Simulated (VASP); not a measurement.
# MgTe2Pt2 (R-3m) in VASP: single point with PBE+D3(BJ)

Aim: the single point of MgTe2Pt2 with PBE+D3(BJ).

All numbers are computed with VASP 6.6.1; they aren't measurements. Logs are shortened: lines on timing, memory, paths and dates and some standing lists are left out, and cuts for length are marked.

### 1 The cell of the first run

The structure is trigonal, space group R-3m (No. 166). The conventional cell has a = 4.198 Å, b = 4.198 Å, c = 20.799 Å, α = 90.00°, β = 90.00°, γ = 120.00°. Te (site symmetry 3m) has 3 Pt at 2.68 Å and 3 Mg at 2.91 Å as nearest neighbours. Pt (site symmetry 3m) has 3 Te at 2.68 Å and 1 Mg at 2.76 Å and 3 Pt at 2.81 Å as nearest neighbours. Around Mg (site symmetry -3m) lie 2 Pt at 2.76 Å and 6 Te at 2.91 Å.

### 2 Single point, PBE+D3(BJ) (1 Mg put on empty site 1 of 1 host cells, relaxed)

INCAR

```
SYSTEM = MgTe2Pt2
ALGO = Normal
EDIFF = 1E-6
ENCUT = 520
GGA = PE
ISIF = 2
ISMEAR = 0
IVDW = 12
LASPH = .True.
LCHARG = .False.
LREAL = .False.
LWAVE = .False.
NBANDS = 25
NELM = 100
PREC = Accurate
SIGMA = 0.1
```

KPOINTS

```
k-points
0
Gamma
  6 6 6
  0 0 0
```

POSCAR

```
MgTe2Pt2
1.0
    2.0987563165      1.2117175243      6.9331103040
   -2.0987563165      1.2117175243      6.9331103040
    0.0000000000     -2.4234350486      6.9331103040
Te Pt Mg
2 2 1
Direct
    0.5749333306      0.5749333306      0.5749333306
    0.3964801714      0.3964801714      0.3964801714
    0.8532459430      0.8532459430      0.8532459430
    0.1181675590      0.1181675590      0.1181675590
   -0.0142932490     -0.0142932490     -0.0142932490
```

Potentials or basis: VASP PAW PBE potentials, release 64 (Te, Pt, Mg).

Run with:

```sh
cat potpaw_PBE.64/Te/POTCAR potpaw_PBE.64/Pt/POTCAR potpaw_PBE.64/Mg/POTCAR > POTCAR
mpirun -np 1 vasp_std > vasp.out
```

OUTCAR:

```text
SYSTEM = MgTe2Pt2
   EDIFF = 1E-6
   ENCUT = 520
   GGA = PE
   ISIF = 2
   ISMEAR = 0
   IVDW = 12
   LASPH = .True.
   LREAL = .False.
   NELM = 100
   PREC = Accurate
 IVDW          = 12

 ion  position               nearest neighbor table
   1  0.575  0.575  0.575-   3 2.68   3 2.68   3 2.68   5 2.91   5 2.91   5 2.91   4 3.53   4 3.53
                             4 3.53
   2  0.396  0.396  0.396-   4 2.68   4 2.68   4 2.68   5 2.91   5 2.91   5 2.91   3 3.53   3 3.53
                             3 3.53
   3  0.853  0.853  0.853-   1 2.68   1 2.68   1 2.68   5 2.76   4 2.81   4 2.81   4 2.81   2 3.53
                             2 3.53   2 3.53
   4  0.118  0.118  0.118-   2 2.68   2 2.68   2 2.68   5 2.76   3 2.81   3 2.81   3 2.81   1 3.53
                             1 3.53   1 3.53
   5  0.986  0.986  0.986-   4 2.76   3 2.76   2 2.91   2 2.91   1 2.91   1 2.91   2 2.91   1 2.91

  LATTYP: Found a trigonal (rhomboedric) cell.
 ALAT       =     7.3444574968
 COS(alpha) =     0.8366818001

  Lattice vectors:

 A1 = (   2.0987563165,   1.2117175243,   6.9331103040)
 A2 = (  -2.0987563165,   1.2117175243,   6.9331103040)
 A3 = (   0.0000000000,  -2.4234350486,   6.9331103040)

Analysis of symmetry for initial positions (statically):
=====================================================================
 Subroutine PRICEL returns:
 Original cell was already a primitive cell.

 Routine SETGRP: Setting up the symmetry group for a
 trigonal (rhombohedral) supercell.

 Subroutine GETGRP returns: Found 12 space group operations
 (whereof  6 operations were pure point group operations)
 out of a pool of 12 trial point group operations.

The static configuration has the point symmetry C_3v.
 The point group associated with its full space group is D_3d.

Analysis of symmetry for dynamics (positions and initial velocities):
=====================================================================
 Subroutine PRICEL returns:
 Original cell was already a primitive cell.

 Routine SETGRP: Setting up the symmetry group for a
 trigonal (rhombohedral) supercell.

 Subroutine GETGRP returns: Found 12 space group operations
 (whereof  6 operations were pure point group operations)
 out of a pool of 12 trial point group operations.

The dynamic configuration has the point symmetry C_3v.
 The point group associated with its full space group is D_3d.

 Subroutine INISYM returns: Found 12 space group operations
 (whereof  6 operations are pure point group operations),
 and found     1 'primitive' translations

[... 102 lines left out ...]
   EDIFFG = 0.1E-04   stopping-criterion for IOM
   NSW    =      0    number of steps for IOM
   IBRION =     -1    ionic relax: 0-MD 1-quasi-New 2-CG
   NFREE  =      0    steps in history (QN), initial steepest desc. (CG)
   ISIF   =      2    stress and relaxation
   ISYM   =      2    0-nonsym 1-usesym 2-fastsym
   POTIM  = 0.5000    time-step for ionic-motion
   TEBEG  =    0.0;   TEEND  =   0.0 temperature during run
   PSTRESS=    0.0 pullay stress
   NELECT =      34.0000    total number of electrons
   NUPDOWN=      -1.0000    fix difference up-down
   EMIN   =  10.00;   EMAX   =-10.00  energy-range for DOS
   EFERMI =   0.00;   METHOD = LEGACY
   ISMEAR =     0;   SIGMA  =   0.10  broadening in eV -4-tet -1-fermi 0-gaus
   EFERMI_NEDOS =   21; number of points for ismear=-14 and -15
   IALGO  =     38    algorithm
   IMIX   =      4    mixing-type and parameters
     AMIX     =   0.40;   BMIX     =  1.00
     AMIX_MAG =   1.60;   BMIX_MAG =  1.00
  volume/ion in A,a.u.               =      21.16       142.78
  Fermi-wavevector in a.u.,A,eV,Ry     =   1.121382  2.119105 17.109291  1.257497
  Thomas-Fermi vector in A             =   2.258035
   LORBIT       =      0    0 simple, 1 ext, 2 COOP (PROOUT), +10 PAW based schemes
   GGA     = PE    functional components
   LHFCALC =     F    Hartree Fock is set to
   AEXX    =    0.0000 exact exchange contribution
   IVDW    =    12    specifies the selected vdW correction
   LEPSILON=     F    determine dielectric tensor
   LRPA    =     F    only Hartree local field effects (RPA)
 non-spin polarized calculation
 Gauss-broadening in eV      SIGMA  =   0.10
  energy-cutoff  :      520.00
  volume of cell :      105.79
 maximum number of plane-waves:      2864
 NGX is ok and might be reduce to    56
   NGX = 27   NGY = 27   NGZ = 27

 number of electron      34.0000000 magnetization

 Free energy of the ion-electron system (eV)
  ---------------------------------------------------
  ext. energy  EPLUGINS =         0.00000000
  ---------------------------------------------------
  free energy    TOTEN  =       -21.86925191 eV

  energy without entropy =      -21.84755425  energy(sigma->0) =      -21.85840308

 E-fermi :   8.5287     XC(G=0): -10.7593

 val. band max:        8.5093376101   @ k =  -0.3333   0.5000   0.3333
 cond. band min:       8.5306014866   @ k =  -0.3333   0.3333   0.1667
 fundamental gap:      0.0212638766
 Fermi energy:         8.5287224653

 k-point     1 :       0.0000    0.0000    0.0000
  band No.  band energies     occupation
      1      -5.0832      2.00000
      2      -3.7874      2.00000
      3       1.2069      2.00000
      4       2.8867      2.00000
      5       2.8867      2.00000
      6       3.3728      2.00000
[... 661 lines left out ...]
     24      14.8760      0.00000
     25      15.5124      0.00000

 [... further k-points ...]

------------------------ aborting loop because EDIFF is reached ----------------------------------------

 Edisp (eV)   -2.73617

 E8    (eV) :    -1.2466

  FORCE on cell =-STRESS in cart. coord.  units (eV):
  Direction    XX          YY          ZZ          XY          YZ          ZX
  --------------------------------------------------------------------------------------
  -------------------------------------------------------------------------------------
  Total      -0.20936    -0.20936    -0.24924     0.00000    -0.00000     0.00000
  in kB      -3.17071    -3.17071    -3.77470     0.00000    -0.00000     0.00000
  external pressure =       -3.37 kB  Pullay stress =        0.00 kB

 VOLUME and BASIS-vectors are now :
 -----------------------------------------------------------------------------
  energy-cutoff  :      520.00
  volume of cell :      105.79
      direct lattice vectors                 reciprocal lattice vectors
     2.098756316  1.211717524  6.933110304     0.238236329  0.137545809  0.048078470
    -2.098756316  1.211717524  6.933110304    -0.238236329  0.137545809  0.048078470
     0.000000000 -2.423435049  6.933110304     0.000000000 -0.275091617  0.048078470

 POSITION                                       TOTAL-FORCE (eV/Angst)
 -----------------------------------------------------------------------------------
      0.00000      0.00000     11.95823         0.000000     -0.000000     -0.045684
      0.00000      0.00000      8.24652         0.000000     -0.000000      0.045684
      0.00000      0.00000     17.74694         0.000000     -0.000000      0.068042
      0.00000      0.00000      2.45781         0.000000      0.000000     -0.068042
      0.00000      0.00000     20.50204         0.000000     -0.000000      0.000000
 -----------------------------------------------------------------------------------
    total drift:                               -0.000000     -0.000000      0.000019

  FREE ENERGIE OF THE ION-ELECTRON SYSTEM (eV)
  ---------------------------------------------------
  free  energy   TOTEN  =       -24.6054218204 eV

  energy  without entropy=      -24.5837241662  energy(sigma->0) =      -24.59457299
```

OSZICAR:

```text
N       E                     dE             d eps       ncg     rms          rms(c)
DAV:   1     0.167540815820E+03    0.16754E+03   -0.14616E+04  1600   0.118E+03
DAV:   2    -0.145308972627E+02   -0.18207E+03   -0.16994E+03  1910   0.220E+02
DAV:   3    -0.223920799233E+02   -0.78612E+01   -0.77180E+01  1934   0.446E+01
DAV:   4    -0.225046871526E+02   -0.11261E+00   -0.11243E+00  1980   0.571E+00
DAV:   5    -0.225066758902E+02   -0.19887E-02   -0.19883E-02  1969   0.736E-01    0.148E+01
DAV:   6    -0.220274921221E+02    0.47918E+00   -0.21097E+00  1720   0.108E+01    0.919E+00
DAV:   7    -0.219153186818E+02    0.11217E+00   -0.48396E-01  1681   0.580E+00    0.370E+00
DAV:   8    -0.218698744395E+02    0.45444E-01   -0.11582E-01  1896   0.261E+00    0.827E-01
DAV:   9    -0.218696163587E+02    0.25808E-03   -0.14180E-02  1815   0.754E-01    0.291E-01
DAV:  10    -0.218692573498E+02    0.35901E-03   -0.26064E-03  1924   0.328E-01    0.160E-01
DAV:  11    -0.218692577056E+02   -0.35584E-06   -0.10981E-04  1880   0.625E-02    0.793E-02
DAV:  12    -0.218692535621E+02    0.41435E-05   -0.31489E-05  1872   0.377E-02    0.386E-02
DAV:  13    -0.218692517780E+02    0.17841E-05   -0.16843E-05  1794   0.276E-02    0.503E-03
DAV:  14    -0.218692519074E+02   -0.12941E-06   -0.11429E-06  1137   0.576E-03
   1 F= -.24605422E+02 E0= -.24594573E+02  d E =-.216977E-01
```

stdout:

```text
POSCAR found type information on POSCAR TePtMg
 POSCAR found :  3 types and       5 ions
 scaLAPACK will be used
 LDA part: xc-table for (Slater+PW92), standard interpolation
 POSCAR, INCAR and KPOINTS ok, starting setup
 FFT: planning ... GRIDC
 FFT: planning ... GRID_SOFT
 FFT: planning ... GRID
 WAVECAR not read
 entering main loop
```

Run time: 2.6 min. Hardware: 1 thread of Intel Xeon 6975P-C (Granite Rapids), shared host; peak memory 0.43 GiB.

What came out:

- Free energy: -24.6054 eV
- Pressure: -0.3 GPa
- Largest force: 0.068 eV/Å
- Band gap on the k mesh: none (metal or under the smearing width)
- Dispersion energy per atom: -0.547 eV

Forces in eV/Å, atoms in the order of the input:
```
Te   0.000  0.000 -0.046
Te   0.000  0.000  0.046
Pt   0.000  0.000  0.068
Pt   0.000  0.000 -0.068
Mg   0.000  0.000  0.000
```

Levels at points of the mesh, in eV from the Fermi level:
| k point | band 13 | band 14 | band 15 | band 16 | band 17 | band 18 | band 19 | band 20 | band 21 | band 22 |
| --- | --- | --- | --- | --- | --- | --- | --- | --- | --- | --- |
| (0.00, 0.00, 0.00) | -2.39 | -0.66 | -0.66 | -0.52 | -0.33 | 1.19 | 1.19 | 2.20 | 4.24 | 4.33 |
| (0.50, 0.00, 0.00) | -2.92 | -2.56 | -2.51 | -2.28 | -0.86 | 0.04 | 0.26 | 1.76 | 2.61 | 5.85 |
| (0.50, 0.50, 0.00) | -2.91 | -2.78 | -2.41 | -2.21 | -2.06 | 1.06 | 2.33 | 2.54 | 2.81 | 3.16 |
| (0.50, 0.50, 0.50) | -2.39 | -2.39 | -0.36 | -0.36 | 0.62 | 0.62 | 1.54 | 1.54 | 3.68 | 4.39 |

Caveat: pairwise dispersion overbinds metals, which lowers pressure and volume.
